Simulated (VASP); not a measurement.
# TiCuNi2 (I4/mmm) in VASP: single point with LDA

Aim: the single point of TiCuNi2 with LDA.

Everything below comes from runs of VASP 6.6.1. Logs are shortened: lines on timing, memory, paths and dates and some standing lists are left out, and cuts for length are marked.

## 1. The cell of the first run

Symmetry: I4/mmm, No. 139, tetragonal system. The conventional cell has a = 3.691 Å, b = 3.691 Å, c = 7.142 Å, α = 90.00°, β = 90.00°, γ = 90.00°. Within 3.4 Å of Ti (site symmetry 4/mmm) lie 8 Ni at 2.57 Å and 4 Cu at 2.61 Å. Cu (site symmetry 4/mmm) has 8 Ni at 2.57 Å and 4 Ti at 2.61 Å within 3.4 Å. Within 3.4 Å of Ni (site symmetry -4m2) lie 4 Ti at 2.57 Å and 4 Cu at 2.57 Å and 4 Ni at 2.61 Å.

## 2. Single point, LDA

Input file INCAR:

```
SYSTEM = TiCuNi2
PREC = Accurate
ENCUT = 520
EDIFF = 1E-7
ISMEAR = 0
SIGMA = 0.1
LREAL = .FALSE.
LASPH = .TRUE.
NELM = 100
ALGO = Fast
ISIF = 2
LWAVE = .FALSE.
LCHARG = .FALSE.
GGA = CA
NBANDS = 30
```

Input file KPOINTS:

```
regular mesh
0
G
  16 16 16
  0 0 0
```

Input file POSCAR:

```
TiCuNi2
1.0
   -1.8453839989      1.8453839989      3.5708858939
    1.8453839989     -1.8453839989      3.5708858939
    1.8453839989      1.8453839989     -3.5708858939
Ti Cu Ni
1 1 2
Direct
    0.0000000000      0.0000000000      0.0000000000
    0.5000000000      0.5000000000      0.0000000000
    0.7500000000      0.2500000000      0.5000000000
    0.2500000000      0.7500000000      0.5000000000
```

Potentials or basis: VASP PAW LDA potentials, release 64 (Ti_sv, Cu, Ni).

Run with:

```sh
$ cat potpaw_LDA.64/Ti_sv/POTCAR potpaw_LDA.64/Cu/POTCAR potpaw_LDA.64/Ni/POTCAR > POTCAR
$ mpirun -np 1 vasp_std > vasp.out
```

OUTCAR:

```text
SYSTEM = TiCuNi2
   PREC = Accurate
   ENCUT = 520
   EDIFF = 1E-7
   ISMEAR = 0
   LREAL = .FALSE.
   LASPH = .TRUE.
   NELM = 100
   ISIF = 2
   GGA = CA

 ion  position               nearest neighbor table
   1  0.000  0.000  0.000-   3 2.57   4 2.57   3 2.57   4 2.57   3 2.57   4 2.57   3 2.57   4 2.57
                             2 2.61   2 2.61   2 2.61   2 2.61
   2  0.500  0.500  0.000-   4 2.57   3 2.57   3 2.57   4 2.57   3 2.57   4 2.57   4 2.57   3 2.57
                             1 2.61   1 2.61   1 2.61   1 2.61
   3  0.750  0.250  0.500-   2 2.57   1 2.57   1 2.57   2 2.57   1 2.57   2 2.57   2 2.57   1 2.57
                             4 2.61   4 2.61   4 2.61   4 2.61
   4  0.250  0.750  0.500-   1 2.57   2 2.57   1 2.57   2 2.57   1 2.57   2 2.57   1 2.57   2 2.57
                             3 2.61   3 2.61   3 2.61   3 2.61

  LATTYP: Found a body centered tetragonal cell.
 ALAT       =     3.6907679978
 C/A-ratio  =     1.9350367707

  Lattice vectors:

 A1 = (  -1.8453839989,   1.8453839989,   3.5708858939)
 A2 = (   1.8453839989,  -1.8453839989,   3.5708858939)
 A3 = (   1.8453839989,   1.8453839989,  -3.5708858939)

Analysis of symmetry for initial positions (statically):
=====================================================================
 Subroutine PRICEL returns:
 Original cell was already a primitive cell.

 Routine SETGRP: Setting up the symmetry group for a
 body centered tetragonal supercell.

 Subroutine GETGRP returns: Found 16 space group operations
 (whereof 16 operations were pure point group operations)
 out of a pool of 16 trial point group operations.

The static configuration has the point symmetry D_4h.

Analysis of symmetry for dynamics (positions and initial velocities):
=====================================================================
 Subroutine PRICEL returns:
 Original cell was already a primitive cell.

 Routine SETGRP: Setting up the symmetry group for a
 body centered tetragonal supercell.

 Subroutine GETGRP returns: Found 16 space group operations
 (whereof 16 operations were pure point group operations)
 out of a pool of 16 trial point group operations.

The dynamic configuration has the point symmetry D_4h.

 Subroutine INISYM returns: Found 16 space group operations
 (whereof 16 operations are pure point group operations),
 and found     1 'primitive' translations

----------------------------------------------------------------------------------------

                                     Primitive cell

  volume of cell :      48.6418

  direct lattice vectors                    reciprocal lattice vectors
    -1.845383999  1.845383999  3.570885894     0.000000000  0.270946318  0.140021276
     1.845383999 -1.845383999  3.570885894     0.270946318  0.000000000  0.140021276
     1.845383999  1.845383999 -3.570885894     0.270946318  0.270946318  0.000000000

  length of vectors
     4.422907446  4.422907446  4.422907446     0.304988303  0.304988303  0.383175958

  position of ions in fractional coordinates (direct lattice)
     0.000000000  0.000000000  0.000000000
     0.500000000  0.500000000  0.000000000
     0.750000000  0.250000000  0.500000000
     0.250000000  0.750000000  0.500000000

  ion indices of the primitive-cell ions
   primitive index   ion index
                 1           1
                 2           2
                 3           3
                 4           4

----------------------------------------------------------------------------------------

 KPOINTS: regular mesh

Automatic generation of k-mesh.
 Grid dimensions read from file:
 generate k-points for:   16   16   16

 Generating k-lattice:

  Cartesian coordinates                     Fractional coordinates (reciprocal lattice)
     0.000000000  0.016934145  0.008751330     0.062500000  0.000000000  0.000000000
     0.016934145  0.000000000  0.008751330     0.000000000  0.062500000  0.000000000
     0.016934145  0.016934145  0.000000000     0.000000000  0.000000000  0.062500000

  Length of vectors
     0.019061769  0.019061769  0.023948497

  Shift w.r.t. Gamma in fractional coordinates (k-lattice)
     0.000000000  0.000000000  0.000000000

 Subroutine IBZKPT returns following result:
 ===========================================

 Found    349 irreducible k-points:

 Following reciprocal coordinates:
            Coordinates               Weight
  0.000000  0.000000  0.000000      1.000000
  0.062500  0.000000  0.000000      8.000000
  0.125000  0.000000  0.000000      8.000000
  0.187500 -0.000000  0.000000      8.000000
  0.250000  0.000000  0.000000      8.000000
  0.312500  0.000000  0.000000      8.000000
[... 16 lines left out ...]
 -0.125000  0.062500  0.000000     16.000000
 -0.062500  0.062500  0.000000      4.000000
 [... further k-points ...]
   k-points           NKPTS =    349   k-points in BZ     NKDIM =    349   number of bands    NBANDS=     30
   number of dos      NEDOS =    301   number of ions     NIONS =      4
   total plane-waves  NPLWV =  46656
   dimension x,y,z NGX =    36 NGY =   36 NGZ =   36
   dimension x,y,z NGXF=    72 NGYF=   72 NGZF=   72
   ions per type =               1   1   2
   NGX,Y,Z   is equivalent  to a cutoff of  13.53, 13.53, 13.53 a.u.
   NGXF,Y,Z  is equivalent  to a cutoff of  27.06, 27.06, 27.06 a.u.
 SYSTEM =  TiCuNi2
   PREC   = accura    normal or accurate (medium, high low for compatibility)
   ISTART =      0    job   : 0-new  1-cont  2-samecut
   ICHARG =      2    charge: 1-file 2-atom 10-const
   ISPIN  =      1    spin polarized calculation?
   LNONCOLLINEAR =      F non collinear calculations
   LSORBIT =      F    spin-orbit coupling
   LASPH  =      T    aspherical Exc in radial PAW
   ENCUT  =  520.0 eV  38.22 Ry    6.18 a.u.   8.22  8.22  8.22*2*pi/ulx,y,z
   NELM   =    100;   NELMIN=  2; NELMDL= -5     # of ELM steps
   EDIFF  = 0.1E-06   stopping-criterion for ELM
   LREAL  =      F    real-space projection
   EDIFFG = 0.1E-05   stopping-criterion for IOM
   NSW    =      0    number of steps for IOM
   IBRION =     -1    ionic relax: 0-MD 1-quasi-New 2-CG
   NFREE  =      0    steps in history (QN), initial steepest desc. (CG)
   ISIF   =      2    stress and relaxation
   ISYM   =      2    0-nonsym 1-usesym 2-fastsym
   POTIM  = 0.5000    time-step for ionic-motion
   TEBEG  =    0.0;   TEEND  =   0.0 temperature during run
   PSTRESS=    0.0 pullay stress
   NELECT =      43.0000    total number of electrons
   NUPDOWN=      -1.0000    fix difference up-down
   EMIN   =  10.00;   EMAX   =-10.00  energy-range for DOS
   EFERMI =   0.00;   METHOD = LEGACY
   ISMEAR =     0;   SIGMA  =   0.10  broadening in eV -4-tet -1-fermi 0-gaus
   EFERMI_NEDOS =   21; number of points for ismear=-14 and -15
   IALGO  =     68    algorithm
   IMIX   =      4    mixing-type and parameters
     AMIX     =   0.40;   BMIX     =  1.00
     AMIX_MAG =   1.60;   BMIX_MAG =  1.00
  volume/ion in A,a.u.               =      12.16        82.06
  Fermi-wavevector in a.u.,A,eV,Ry     =   1.571187  2.969113 33.587723  2.468628
  Thomas-Fermi vector in A             =   2.672808
   LORBIT       =      0    0 simple, 1 ext, 2 COOP (PROOUT), +10 PAW based schemes
   GGA     = CA    functional components
   LHFCALC =     F    Hartree Fock is set to
   AEXX    =    0.0000 exact exchange contribution
   IVDW    =     0    specifies the selected vdW correction
   LEPSILON=     F    determine dielectric tensor
   LRPA    =     F    only Hartree local field effects (RPA)
 non-spin polarized calculation
 RMM-DIIS sequential band-by-band and
 Gauss-broadening in eV      SIGMA  =   0.10
  energy-cutoff  :      520.00
  volume of cell :       48.64
 maximum number of plane-waves:      1330
 NGX is ok and might be reduce to    36
   NGX = 17   NGY = 17   NGZ = 17

 number of electron      42.9999992 magnetization

 Free energy of the ion-electron system (eV)
  ---------------------------------------------------
  ext. energy  EPLUGINS =         0.00000000
  ---------------------------------------------------
  free energy    TOTEN  =       -27.81811359 eV

  energy without entropy =      -27.80870322  energy(sigma->0) =      -27.81340841

 E-fermi :   8.8787     XC(G=0): -13.1533

 val. band max:        8.8750054152   @ k =  -0.3750  -0.3750   0.1875
 cond. band min:       8.8823326019   @ k =   0.3750   0.2500   0.0000
 fundamental gap:      0.0073271868
 Fermi energy:         8.8786897826

 k-point     1 :       0.0000    0.0000    0.0000
  band No.  band energies     occupation
      1     -47.5115      2.00000
      2     -24.1568      2.00000
      3     -24.1568      2.00000
      4     -24.1087      2.00000
      5       0.4515      2.00000
      6       4.3654      2.00000
[... 22 lines left out ...]
     29      17.1913      0.00000
     30      17.7091      0.00000

 k-point     2 :       0.0625    0.0000    0.0000
  band No.  band energies     occupation
      1     -47.5114      2.00000
      2     -24.1583      2.00000
      3     -24.1568      2.00000
      4     -24.1088      2.00000
      5       0.5127      2.00000
      6       4.3915      2.00000
[... 22 lines left out ...]
     29      16.6011      0.00000
     30      17.6360      0.00000

 k-point     3 :       0.1250    0.0000    0.0000
  band No.  band energies     occupation
      1     -47.5111      2.00000
      2     -24.1626      2.00000
      3     -24.1567      2.00000
      4     -24.1091      2.00000
      5       0.6943      2.00000
      6       4.4679      2.00000
[... 22 lines left out ...]
     29      16.1359      0.00000
     30      18.1152      0.00000

 k-point     4 :       0.1875   -0.0000    0.0000
  band No.  band energies     occupation
      1     -47.5107      2.00000
      2     -24.1691      2.00000
      3     -24.1566      2.00000
      4     -24.1096      2.00000
      5       0.9912      2.00000
      6       4.5884      2.00000
[... 616 lines left out ...]
     29      16.1369      0.00000
     30      17.3374      0.00000

 k-point    23 :      -0.1250    0.0625    0.0000
  band No.  band energies     occupation
      1     -47.5110      2.00000
      2     -24.1627      2.00000
      3     -24.1581      2.00000
      4     -24.1087      2.00000
      5       0.7038      2.00000
      6       4.4835      2.00000
[... 22 lines left out ...]
     29      16.0926      0.00000
     30      16.8240      0.00000

 k-point    24 :      -0.0625    0.0625    0.0000
  band No.  band energies     occupation
      1     -47.5113      2.00000
      2     -24.1587      2.00000
      3     -24.1580      2.00000
      4     -24.1086      2.00000
      5       0.5480      2.00000
      6       4.4129      2.00000
[... 22 lines left out ...]
     29      16.3691      0.00000
     30      16.6348      0.00000

 [... further k-points ...]

------------------------ aborting loop because EDIFF is reached ----------------------------------------

  FORCE on cell =-STRESS in cart. coord.  units (eV):
  Direction    XX          YY          ZZ          XY          YZ          ZX
  --------------------------------------------------------------------------------------
  -------------------------------------------------------------------------------------
  Total       -4.1828275     -4.1828275     -4.2545865      0.0000000      0.0000000      0.0000000
  in kB     -137.7752076   -137.7752076   -140.1388245      0.0000000      0.0000000      0.0000000
  external PRESSURE =    -138.5630799 kB  Pullay stress =       0.0000000 kB

 VOLUME and BASIS-vectors are now :
 -----------------------------------------------------------------------------
  energy-cutoff  :      520.00
  volume of cell :       48.64
      direct lattice vectors                 reciprocal lattice vectors
    -1.845383999  1.845383999  3.570885894     0.000000000  0.270946318  0.140021276
     1.845383999 -1.845383999  3.570885894     0.270946318  0.000000000  0.140021276
     1.845383999  1.845383999 -3.570885894     0.270946318  0.270946318  0.000000000

 POSITION                                       TOTAL-FORCE (eV/Angst)
 -----------------------------------------------------------------------------------
      0.00000      0.00000      0.00000         0.000000      0.000000      0.000000
      0.00000      0.00000      3.57089         0.000000      0.000000      0.000000
      0.00000      1.84538      1.78544        -0.000000      0.000000     -0.000000
      1.84538      0.00000      1.78544        -0.000000     -0.000000      0.000000
 -----------------------------------------------------------------------------------
    total drift:                               -0.000000      0.000000      0.000000

  FREE ENERGIE OF THE ION-ELECTRON SYSTEM (eV)
  ---------------------------------------------------
  free  energy   TOTEN  =       -27.8181135908 eV

  energy  without entropy=      -27.8087032232  energy(sigma->0) =      -27.81340841
```

Wall time 42 min (1 thread of Intel Xeon 8259CL, shared host); peak memory 0.6 GiB.

Results:

```yaml
Free_energy: -27.8181 eV
Pressure: -13.9 GPa
Band_gap_on_the_k_mesh: zero (an odd number of electrons rules out a gap without spin polarisation)
```

Stress tensor (GPa, compression positive):
```
-13.78   0.00   0.00
  0.00 -13.78   0.00
  0.00   0.00 -14.01
```

Levels at points of the mesh, in eV from the Fermi level:
```csv
k point,band 19,band 20,band 21,band 22,band 23,band 24
"(0.00, 0.00, 0.00)",-0.91,-0.36,0.49,0.88,0.88,1.22
"(0.50, 0.00, 0.00)",-1.44,-1.19,-0.87,-0.33,0.52,1.58
"(0.50, 0.50, 0.00)",-1.24,-1.18,-0.15,-0.02,0.63,0.81
"(0.50, 0.50, 0.50)",-1.37,-0.79,-0.36,1.19,1.90,2.08
```

Caveat: the cell stands under tension.
